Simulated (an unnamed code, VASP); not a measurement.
# Cross-check of SnTe between VASP and the unnamed code

Wanted: the spread between two codes on one cell, functional and k mesh. The cell is taken from a series of runs on this material, whose earlier steps may have relaxed, scaled, displaced or heated it; both programs get it as it stands.

Method: plane waves, with VASP 6.6.1 beside it; HF with an exact-exchange share of 1, in the unnamed code.

In doubt: the hybrid run may have settled on a false gap or state (step 3), so the values of those runs are not to be relied on.

## 1. The structure

The structure is cubic, space group Fm-3m (No. 225). Conventional cell: a = 6.302 Å, b = 6.302 Å, c = 6.302 Å, α = 90.00°, β = 90.00°, γ = 90.00°. Nearest to Sn lie 6 Te at 3.15 Å. Nearest to Te lie 6 Sn at 3.15 Å. Farther neighbours and most contacts between anions are not listed.

## 2. VASP: single point, HF with an exact-exchange share of 1

With cell and atoms fixed, the geometry can't cause a difference; cores, projectors, grids and the points listed under the comparison can.

Lines of VASP's logs that name or quote its potential files are left out.

The run reads the wave functions of an earlier VASP run, which isn't shown here.

File INCAR:

```
SYSTEM = SnTe
PREC = Accurate
ENCUT = 400
EDIFF = 1E-06
NELM = 100
ISMEAR = -1
SIGMA = 0.02
LREAL = .FALSE.
ALGO = Normal
LHFCALC = .TRUE.
AEXX = 1
GGA = PE
ALDAC = 0
AGGAC = 0
LASPH = .TRUE.
NBANDS = 16
PRECFOCK = Fast
LORBIT = 11
LWAVE = .FALSE.
LCHARG = .FALSE.
KPAR = 8
ISIF = 2
```

File POSCAR:

```
SnTe
1.0
    0.0000000000      3.1508500000      3.1508500000
    3.1508500000      0.0000000000      3.1508500000
    3.1508500000      3.1508500000      0.0000000000
Sn Te
1 1
Direct
    0.0000000000      0.0000000000      0.0000000000
    0.5000000000      0.5000000000      0.5000000000
```

File KPOINTS:

```
Automatic mesh
0
Gamma
4 4 4
0 0 0
```

Potentials, in the order of the species: Sn_d and Te (PBE family, release 64).

On the command line:

```bash
$ mpirun -np 8 vasp_std
```

Numbers of over 12 decimals in the logs are rounded to 6 here.

The log of the run:

```text
[banner, memory and clock lines left out]
running    8 mpi-ranks, on    1 nodes
 distrk:  each k-point on    1 cores,    8 groups
 distr:  one band on    1 cores,    1 groups

 POSCAR found type information on POSCAR SnTe
 POSCAR found :  2 types and       2 ions
|                                                                             |
|           W    W    AA    RRRRR   N    N  II  N    N   GGGG   !!!           |
|           W    W   A  A   R    R  NN   N  II  NN   N  G    G  !!!           |
|           W    W  A    A  R    R  N N  N  II  N N  N  G       !!!           |
|           W WW W  AAAAAA  RRRRR   N  N N  II  N  N N  G  GGG   !            |
|           WW  WW  A    A  R   R   N   NN  II  N   NN  G    G                |
|           W    W  A    A  R    R  N    N  II  N    N   GGGG   !!!           |
|                                                                             |
|     For optimal performance we recommend to set                             |
|       NCORE = 2 up to number-of-cores-per-socket                            |
|     NCORE specifies how many cores store one orbital (NPAR=cpu/NCORE).      |
|     This setting can greatly improve the performance of VASP for DFT.       |
|     The default, NCORE=1 might be grossly inefficient on modern             |
|     multi-core architectures or massively parallel machines. Do your        |
|     Unfortunately you need to use the default for GW and RPA                |
|     calculations (for HF NCORE is supported but not extensively tested      |
|     yet).                                                                   |
|                                                                             |

 LDA part: xc-table for (Slater+PW92), standard interpolation
 found WAVECAR, reading the header
 POSCAR, INCAR and KPOINTS ok, starting setup
 FFT: planning ... GRIDC
 FFT: planning ... GRID_SOFT
 FFT: planning ... GRID
 reading WAVECAR
 the WAVECAR file was read successfully
 initial charge from wavefunction
 entering main loop
       N       E                     dE             d eps       ncg     rms          rms(c)
DAV:   1    -0.165020595578E+02   -0.16502E+02   -0.22135E+01   312   0.277E+01    0.180E+02
DAV:   2    -0.172584816023E+02   -0.75642E+00   -0.21064E+00   400   0.919E+00    0.216E+02
DAV:   3    -0.172780296502E+02   -0.19548E-01   -0.18930E-01   392   0.253E+00    0.171E+02
DAV:   4    -0.172346563133E+02    0.43373E-01   -0.22162E-02   328   0.996E-01    0.103E+02
DAV:   5    -0.172185914089E+02    0.16065E-01   -0.25286E-02   368   0.983E-01    0.494E+01
DAV:   6    -0.172193387047E+02   -0.74730E-03   -0.21124E-02   392   0.877E-01    0.205E+01
DAV:   7    -0.172217128571E+02   -0.23742E-02   -0.97088E-03   392   0.609E-01    0.119E+01
DAV:   8    -0.172220383795E+02   -0.32552E-03   -0.22419E-03   384   0.313E-01    0.920E+00
DAV:   9    -0.172216275995E+02    0.41078E-03   -0.33876E-04   352   0.155E-01    0.553E+00
DAV:  10    -0.172214206696E+02    0.20693E-03   -0.28312E-04   376   0.104E-01    0.247E+00
DAV:  11    -0.172214288574E+02   -0.81878E-05   -0.29919E-04   384   0.744E-02    0.145E+00
DAV:  12    -0.172214745557E+02   -0.45698E-04   -0.16363E-04   392   0.568E-02    0.199E+00
DAV:  13    -0.172214879787E+02   -0.13423E-04   -0.41708E-05   368   0.333E-02    0.187E+00
DAV:  14    -0.172214822358E+02    0.57430E-05   -0.36611E-06   344   0.160E-02    0.127E+00
[...]
DAV:  62    -0.173331240369E+02   -0.87810E-05   -0.26090E-07   160   0.248E-03    0.463E-03
DAV:  63    -0.173331303008E+02   -0.62639E-05   -0.13684E-07   160   0.233E-03    0.437E-03
DAV:  64    -0.173331347027E+02   -0.44019E-05   -0.73172E-08   160   0.223E-03    0.415E-03
DAV:  65    -0.173331377820E+02   -0.30793E-05   -0.40684E-08   160   0.218E-03    0.393E-03
DAV:  66    -0.173331399555E+02   -0.21735E-05   -0.22164E-08   152   0.215E-03    0.317E-03
DAV:  67    -0.173331415271E+02   -0.15716E-05   -0.12989E-08   152   0.214E-03    0.251E-03
DAV:  68    -0.173331426538E+02   -0.11267E-05   -0.82681E-09   152   0.213E-03    0.188E-03
DAV:  69    -0.173331433998E+02   -0.74599E-06   -0.66312E-09   152   0.214E-03
   1 F= -.17333143E+02 E0= -.17333143E+02  d E =-.807064E-12
```

Parts of OUTCAR (step 2):

```text
ion  position               nearest neighbor table
   1  0.000  0.000  0.000-   2 3.15   2 3.15   2 3.15   2 3.15   2 3.15   2 3.15
   2  0.500  0.500  0.500-   1 3.15   1 3.15   1 3.15   1 3.15   1 3.15   1 3.15

  LATTYP: Found a face centered cubic cell.
 ALAT       =     6.3017000000

 Subroutine GETGRP returns: Found 48 space group operations
 (whereof 48 operations were pure point group operations)

The static configuration has the point symmetry O_h .

 Found      8 irreducible k-points:

   k-points           NKPTS =      8   k-points in BZ     NKDIM =     64   number of bands    NBANDS=     16

   dimension x,y,z NGX =    30 NGY =   30 NGZ =   30
   dimension x,y,z NGXF=    60 NGYF=   60 NGZF=   60

   ENCUT  =  400.0 eV  29.40 Ry    5.42 a.u.   7.27  7.27  7.27*2*pi/ulx,y,z

   NELECT =      20.0000    total number of electrons

 k-points in reciprocal lattice and weights: Automatic mesh
   0.00000000  0.00000000  0.00000000       0.016
   0.25000000  0.00000000  0.00000000       0.125
   0.50000000  0.00000000  0.00000000       0.062
   0.25000000  0.25000000  0.00000000       0.094
   0.50000000  0.25000000  0.00000000       0.375
  -0.25000000  0.25000000  0.00000000       0.188
   0.50000000  0.50000000  0.00000000       0.047
  -0.25000000  0.50000000  0.25000000       0.094

  exchange ACFDT corr.  =         0.00000000  see jH, gK, PRB 81, 115126

 average (electrostatic) potential at core
       1 -73.7616       2 -68.8334

 E-fermi :   6.8487

 k-point     1 :       0.0000    0.0000    0.0000
  band No.  band energies     occupation
    ...
      6     -12.1447      2.00000
      7      -0.0491      2.00000
      8       2.3700      2.00000
      9       2.3700      2.00000
     10       2.3700      2.00000
     11      15.0181      0.00000
     12      15.0181      0.00000
     13      15.0181      0.00000
     14      16.0968      0.00000
     15      16.0968      0.00000
    ...

 k-point     2 :       0.2500    0.0000    0.0000
  band No.  band energies     occupation
    ...
      6     -11.4010      2.00000
      7      -3.5140      2.00000
      8       2.5187      2.00000
      9       2.5187      2.00000
     10       4.9069      2.00000
     11      12.0640      0.00000
     12      12.2687      0.00000
     13      12.2687      0.00000
     14      16.5195      0.00000
     15      17.6747      0.00000
    ...

 k-point     3 :       0.5000    0.0000    0.0000
  band No.  band energies     occupation
    ...
      6     -10.1703      2.00000
      7      -6.1574      2.00000
      8       2.7141      2.00000
      9       2.7141      2.00000
     10       6.3464      2.00000
     11      10.0040      0.00000
     12      10.6740      0.00000
     13      10.6740      0.00000
     14      20.0235      0.00000
     15      20.0432      0.00000
    ...

  Total        2.2337705      2.2337705      2.2337705      0.0000000      0.0000000     -0.0000000
  in kB       57.2052586     57.2052586     57.2052586      0.0000000      0.0000000     -0.0000000
  external PRESSURE =      57.2052586 kB  Pullay stress =       0.0000000 kB

  energy-cutoff  :      400.00
  volume of cell :       62.56
      direct lattice vectors                 reciprocal lattice vectors
     0.000000000  3.150850000  3.150850000    -0.158687338  0.158687338  0.158687338
     3.150850000  0.000000000  3.150850000     0.158687338 -0.158687338  0.158687338
     3.150850000  3.150850000  0.000000000     0.158687338  0.158687338 -0.158687338

 POSITION                                       TOTAL-FORCE (eV/Angst)
 -----------------------------------------------------------------------------------
      0.00000      0.00000      0.00000        -0.000000     -0.000000     -0.000000
      3.15085      3.15085      3.15085         0.000000      0.000000      0.000000
 -----------------------------------------------------------------------------------
    total drift:                                0.000071      0.000036      0.000037

  FREE ENERGIE OF THE ION-ELECTRON SYSTEM (eV)
  ---------------------------------------------------
  free  energy   TOTEN  =       -17.3331433998 eV

  energy  without entropy=      -17.3331433998  energy(sigma->0) =      -17.33314340

 total charge
# of ion       s       p       d       tot
------------------------------------------
    1        1.555   0.564  10.003  12.122
    2        1.191   3.307   0.020   4.518
--------------------------------------------------
tot          2.746   3.871  10.023  16.640

[... 3 further parts left out ...]
```

The gap is read on the k-mesh alone, so it is an upper bound where the band edges lie off the mesh. The k-mesh is coarse for unscreened exact exchange, which converges slowly with it.

(Part 1 of 2 ends here.)

[Lines on the potential files, build, host, timing and source positions are cut from VASP's logs without a mark.]

[Logs are printed without paths, hosts, clocks, repeated set-up lines and the standing remarks that a program may print on its own settings, such as how far it seeks lower states.]

[Hosts, paths, dates, database ids (printed as entryN), source tags and the programs' standing remarks are cut or masked in the printed files.]

[VASP runs that did not converge can be left out without a line of their own.]
